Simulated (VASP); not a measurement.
CaSe (rock salt): the lattice constant a from VASP (plane waves, PAW) at several levels of theory. Static lattice.  The measured value holds thermal and zero-point effects that the static calculation lacks.

```csv
level,lattice constant a (Å),error against measurement
LDA,5.802,-1.9 %
PBE,5.966,+0.8 %
PBEsol,5.8775,-0.7 %
PBE-D3(BJ),5.8776,-0.6 %
SCAN,5.934,+0.3 %
r2SCAN,5.945,+0.5 %
```

Measured: 5.916 Å (as given by M J Lucero et al., Journal of Physics Condensed Matter (2012), arXiv:1111.4515).

The cell of the LDA run:

```yaml
crystal:
  lattice:
    - [0.00000, 2.90088, 2.90088]
    - [2.90088, 0.00000, 2.90088]
    - [2.90088, 2.90088, 0.00000]
  atoms:
    - { symbol: Ca, position: [0.00000, 0.00000, 0.00000] }
    - { symbol: Se, position: [0.50000, 0.50000, 0.50000] }
```

Only levels that ran to the end are used. Left out are those held back, those with too coarse a band path, GW runs whose mesh misses a band edge, hybrids' fits of cells that aren't cubic and levels without matching references; a question may draw on a part of the rest.

The compound is CaSe in the rock salt structure.
